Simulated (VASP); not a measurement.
# Pt2W (Immm) in VASP: notebook, part 3 of 3

VASP 6.6.1.

### 4 Single point, LDA

This run uses another cell than the first one, of 16.13 Å³/atom.

Contents of INCAR:

```
SYSTEM = Pt2W
ALGO = Fast
EDIFF = 1E-7
ENCUT = 520
GGA = CA
ISIF = 2
ISMEAR = -1
LASPH = .True.
LCHARG = .True.
LELF = .True.
LREAL = .False.
LVHAR = .True.
LWAVE = .False.
NBANDS = 24
NELM = 60
PREC = Accurate
SIGMA = 0.05
```

Contents of KPOINTS:

```
k-points
0
Gamma
  12 12 12
  0 0 0
```

Contents of POSCAR:

```
Pt2W
1.0
   -1.4135568051      2.0210795852      4.2347200109
    1.4135568051     -2.0210795852      4.2347200109
    1.4135568051      2.0210795852     -4.2347200109
Pt W
2 1
Direct
    0.3367753000      0.3367753000      0.0000000000
    0.6632247000      0.6632247000      0.0000000000
    0.0000000000      0.0000000000      0.0000000000
```

On the command line:

```console
$ cat potpaw_LDA.64/Pt/POTCAR potpaw_LDA.64/W_sv/POTCAR > POTCAR
$ mpirun -np 1 vasp_std > vasp.out
```

Wall time 4.2 min (1 thread of Intel Xeon Platinum 8559C (Emerald Rapids), shared host); peak memory 0.41 GiB.

It converged, with:

```
Free energy            : -29.9393 eV
Pressure               : -24.1 GPa
Largest force          : 0.145 eV/Å
Band gap on the k mesh : zero (bands 17 and 18 overlap by 2.11 eV)
```

Forces on the atoms (eV/Å):
```
Pt   0.000  0.000  0.145
Pt   0.000  0.000 -0.145
W    0.000  0.000  0.000
```

Stress tensor (GPa, compression positive):
```
-22.95   0.00   0.00
  0.00 -24.99   0.00
  0.00   0.00 -24.29
```

Levels at points of the mesh, in eV from the Fermi level:
| k point | band 14 | band 15 | band 16 | band 17 | band 18 | band 19 | band 20 | band 21 |
| --- | --- | --- | --- | --- | --- | --- | --- | --- |
| (0.00, 0.00, 0.00) | -2.31 | -2.03 | -1.95 | -1.24 | -0.76 | 1.33 | 2.32 | 3.69 |
| (0.50, 0.00, 0.00) | -2.18 | -2.06 | -1.58 | -1.06 | -0.46 | 0.82 | 1.45 | 2.02 |
| (0.00, 0.50, 0.00) | -1.60 | 0.15 | 0.35 | 0.68 | 1.47 | 1.48 | 1.83 | 2.16 |
| (0.50, 0.50, 0.00) | -2.49 | -0.65 | -0.47 | -0.42 | 0.55 | 1.09 | 2.84 | 4.54 |
| (0.50, 0.50, 0.50) | -2.08 | -1.87 | -1.72 | -0.97 | 1.56 | 1.63 | 1.64 | 2.12 |

Caveat: the cell stands under tension; spin-orbit coupling is left out, which moves the levels of the heavy elements.

### 5 Single point, r2SCAN

This run uses another cell than the first one, of 14.30 Å³/atom.

Contents of POSCAR:

```
Pt2W
1.0
   -1.3580651201      1.9417385137      4.0684785496
    1.3580651201     -1.9417385137      4.0684785496
    1.3580651201      1.9417385137     -4.0684785496
Pt W
2 1
Direct
    0.3367753000      0.3367753000      0.0000000000
    0.6632247000      0.6632247000      0.0000000000
    0.0000000000      0.0000000000      0.0000000000
```

Contents of INCAR.step1:

```
PREC     = Accurate       # precision mode
ENCUT    = 520            # plane-wave cutoff, eV
ISMEAR   = -1             # smearing method
SIGMA    = 0.05           # smearing width, eV
LREAL    = False          # projectors in reciprocal space
LASPH    = True           # aspherical terms in the spheres
NELM     = 100            # most SCF steps
NBANDS   = 24             # bands
GGA      = PE             # functional
ALGO     = Normal         # electronic algorithm
EDIFF    = 1E-4           # SCF threshold, eV
LWAVE    = True           # write WAVECAR
LCHARG   = False          # write CHGCAR
```

Contents of INCAR.step2:

```
PREC     = Accurate       # precision mode
ENCUT    = 520            # plane-wave cutoff, eV
EDIFF    = 1E-6           # SCF threshold, eV
ISMEAR   = -1             # smearing method
SIGMA    = 0.05           # smearing width, eV
LREAL    = False          # projectors in reciprocal space
LASPH    = True           # aspherical terms in the spheres
NELM     = 100            # most SCF steps
ALGO     = Normal         # electronic algorithm
ISIF     = 2              # what is computed and relaxed
LWAVE    = False          # write WAVECAR
LCHARG   = True           # write CHGCAR
METAGGA  = R2SCAN         # meta-GGA
LMIXTAU  = True         
LELF     = True           # ELF
LVHAR    = True         
NBANDS   = 24             # bands
ISTART   = 1
```

Contents of KPOINTS:

```
Automatic mesh
0
Gamma
  12 12 12
```

Potentials or basis: VASP PAW PBE potentials, release 64 (Pt, W_sv).

On the command line:

```console
$ cat potpaw_PBE.64/Pt/POTCAR potpaw_PBE.64/W_sv/POTCAR > POTCAR
$ cp INCAR.step1 INCAR
$ mpirun -np 1 vasp_std > vasp.out
$ cp INCAR.step2 INCAR
$ mpirun -np 1 vasp_std > vasp.out
```

Run time: 13 min. Hardware: 1 thread of Intel Xeon Platinum 8559C (Emerald Rapids), shared host; peak memory 0.41 GiB.

Results (log left out):

```
Free energy            : -155.2022 eV
Pressure               : 22.9 GPa
Largest force          : 0.167 eV/Å
Band gap on the k mesh : zero (bands 17 and 18 overlap by 2.60 eV)
```

Forces on the atoms (eV/Å):
```
Pt   0.000  0.000 -0.167
Pt   0.000  0.000  0.167
W    0.000  0.000  0.000
```

Stress tensor (GPa, compression positive):
```
23.33  0.00  0.00
 0.00 22.41  0.00
 0.00  0.00 23.07
```

Levels at points of the mesh, in eV from the Fermi level:
```tsv
k point	band 14	band 15	band 16	band 17	band 18	band 19	band 20	band 21
(0.00, 0.00, 0.00)	-2.90	-2.53	-2.45	-1.48	-0.93	1.69	2.90	4.42
(0.50, 0.00, 0.00)	-2.76	-2.53	-1.89	-1.27	-0.77	1.03	1.86	2.54
(0.00, 0.50, 0.00)	-1.91	0.19	0.53	0.89	1.70	1.92	2.09	2.72
(0.50, 0.50, 0.00)	-3.11	-0.78	-0.73	-0.50	0.75	1.40	3.53	5.52
(0.50, 0.50, 0.50)	-2.54	-2.39	-2.13	-1.14	1.59	2.08	2.11	2.70
```

Caveat: the cell stands under pressure; the PAW data sets were made with another functional, which shifts forces and pressure a little; spin-orbit coupling is left out, which moves the levels of the heavy elements.

### 6 Single point, r2SCAN

This run uses another cell than the first one, of 14.61 Å³/atom.

Contents of POSCAR:

```
Pt2W
1.0
   -1.3676292741      1.9554131791      4.0971307510
    1.3676292741     -1.9554131791      4.0971307510
    1.3676292741      1.9554131791     -4.0971307510
Pt W
2 1
Direct
    0.3367753000      0.3367753000      0.0000000000
    0.6632247000      0.6632247000      0.0000000000
    0.0000000000      0.0000000000      0.0000000000
```

Contents of INCAR.step1:

```
PREC     = Accurate       # precision mode
ENCUT    = 520            # plane-wave cutoff, eV
ISMEAR   = -1             # smearing method
SIGMA    = 0.05           # smearing width, eV
LREAL    = F              # projectors in reciprocal space
LASPH    = T              # aspherical terms in the spheres
NELM     = 60             # most SCF steps
NBANDS   = 24             # bands
GGA      = PE             # functional
ALGO     = Normal         # electronic algorithm
EDIFF    = 1E-4           # SCF threshold, eV
LWAVE    = T              # write WAVECAR
LCHARG   = F              # write CHGCAR
```

Contents of INCAR.step2:

```
PREC     = Accurate       # precision mode
ENCUT    = 520            # plane-wave cutoff, eV
EDIFF    = 1E-6           # SCF threshold, eV
ISMEAR   = -1             # smearing method
SIGMA    = 0.05           # smearing width, eV
LREAL    = F              # projectors in reciprocal space
LASPH    = T              # aspherical terms in the spheres
NELM     = 60             # most SCF steps
ALGO     = Normal         # electronic algorithm
ISIF     = 2              # what is computed and relaxed
LWAVE    = F              # write WAVECAR
LCHARG   = F              # write CHGCAR
METAGGA  = R2SCAN         # meta-GGA
LMIXTAU  = T            
NBANDS   = 24             # bands
ISTART   = 1
```

Contents of KPOINTS:

```
regular mesh
0
Gamma
  12 12 12
```

Potentials or basis: VASP PAW PBE potentials, release 64 (Pt, W_sv).

On the command line:

```console
$ cat potpaw_PBE.64/Pt/POTCAR potpaw_PBE.64/W_sv/POTCAR > POTCAR
$ cp INCAR.step1 INCAR
$ mpirun -np 1 vasp_std > vasp.out
$ cp INCAR.step2 INCAR
$ mpirun -np 1 vasp_std > vasp.out
```

Wall time 12 min (1 thread of Intel Xeon 6975P-C (Granite Rapids), shared host); peak memory 0.42 GiB.

It converged, with:

```yaml
Free_energy: -155.3086 eV
Pressure: 14.4 GPa
Largest_force: 0.111 eV/Å
Band_gap_on_the_k_mesh: zero (bands 17 and 18 overlap by 2.52 eV)
```

Forces in eV/Å, atoms in the order of the input:
```
Pt   0.000  0.000 -0.111
Pt   0.000  0.000  0.111
W    0.000  0.000  0.000
```

Stress tensor (GPa, compression positive):
```
14.93  0.00  0.00
 0.00 13.83  0.00
 0.00  0.00 14.43
```

Levels at points of the mesh, in eV from the Fermi level:
```
           k point  band 13  band 14  band 15  band 16  band 17  band 18  band 19  band 20  band 21  band 22
(0.00, 0.00, 0.00)    -3.51    -2.83    -2.46    -2.38    -1.46    -0.91     1.66     2.82     4.31     6.78
(0.50, 0.00, 0.00)    -3.47    -2.68    -2.46    -1.86    -1.26    -0.75     1.01     1.80     2.47     2.96
(0.00, 0.50, 0.00)    -2.38    -1.87     0.20     0.50     0.87     1.67     1.85     2.01     2.63     6.26
(0.50, 0.50, 0.00)    -3.03    -3.02    -0.75    -0.73    -0.49     0.73     1.35     3.43     5.38     6.63
(0.50, 0.50, 0.50)    -3.48    -2.47    -2.32    -2.08    -1.13     1.57     2.01     2.03     2.63     3.18
```

Caveat: the cell stands under pressure; the PAW data sets were made with another functional, which shifts forces and pressure a little; spin-orbit coupling is left out, which moves the levels of the heavy elements.

### 7 Summary

| level | potentials or basis | cell | gap on the mesh (eV) | pressure (GPa) | largest force (eV/Å) |
| --- | --- | --- | --- | --- | --- |
| LDA | VASP PAW LDA potentials, release 64 (Pt, W_sv) | a = 4.838 Å, angles 146.5, 131.3, 60.4°, 3 atoms | none | -14.9 | 0.07 |
| LDA | VASP PAW LDA potentials, release 64 (Pt, W_sv) | a = 4.870 Å, angles 146.5, 131.3, 60.4°, 3 atoms | none | -19.8 | 0.11 |
| LDA | VASP PAW LDA potentials, release 64 (Pt, W_sv) | a = 4.901 Å, angles 146.5, 131.3, 60.4°, 3 atoms | none | -24.1 | 0.14 |
| r2SCAN | VASP PAW PBE potentials, release 64 (Pt, W_sv) | a = 4.708 Å, angles 146.5, 131.3, 60.4°, 3 atoms | none | 22.9 | 0.17 |
| r2SCAN | VASP PAW PBE potentials, release 64 (Pt, W_sv) | a = 4.741 Å, angles 146.5, 131.3, 60.4°, 3 atoms | none | 14.4 | 0.11 |

Alike in all rows: task single point; no spin polarisation; k mesh 12 × 12 × 12; cutoff (eV) 520; smearing fermi-dirac 0.05 eV.

Caveats: spin-orbit coupling is left out, which moves the levels of the heavy elements; the cell stands under tension (at least some runs); the cell stands under pressure (at least some runs); the PAW data sets were made with another functional, which shifts forces and pressure a little (at least some runs).

Total energies depend on the potentials used, so only differences within one code and one set of settings carry meaning.
